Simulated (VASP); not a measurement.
TiRh3: equation of state with PBEsol

TiRh3:

```
Rh Ti
1.0
     3.82200    0.00000    0.00000
     0.00000    3.82200    0.00000
     0.00000    0.00000    3.82200
Rh Ti
3 1
Direct
  0.50000 0.50000 0.00000
  0.50000 0.00000 0.50000
  0.00000 0.50000 0.50000
  0.00000 0.00000 0.00000
```

| Quantity | Value |
| --- | --- |
| Program | VASP 6.6.1 |
| Task | equation of state |
| Functional | PBEsol |
| Potentials or basis | VASP PAW PBE potentials, release 64 (Rh_pv, Ti_sv) |
| Cutoff | 520 eV |
| k mesh | 7 × 7 × 7 |
| Occupations | fermi-dirac, width 0.05 eV |
| Spin | no spin polarisation |
| Ladder | free |
| Further INCAR settings | ALGO = Normal; EDIFF = 1e-07; NBANDS = 36 |

```json
{"Equilibrium volume": "13.73 Å³/atom", "Bulk modulus": "259 GPa", "Pressure derivative of the bulk modulus": "4.8"}
```

Energy against volume, from the lowest point:
```
volume (Å³/atom)  energy (meV/atom)
          13.120              23.36
          13.399               6.41
          13.678               0.00
          13.958               2.95
          14.237              14.22
          14.516              32.87
          14.795              58.08
```

All runs of the series together: 2.9 min on 1 thread of Intel(R) Xeon(R) Platinum 8488C (Sapphire Rapids), on a shared host.

Caveat: the PAW data sets were made with another functional, which shifts forces and pressure a little.
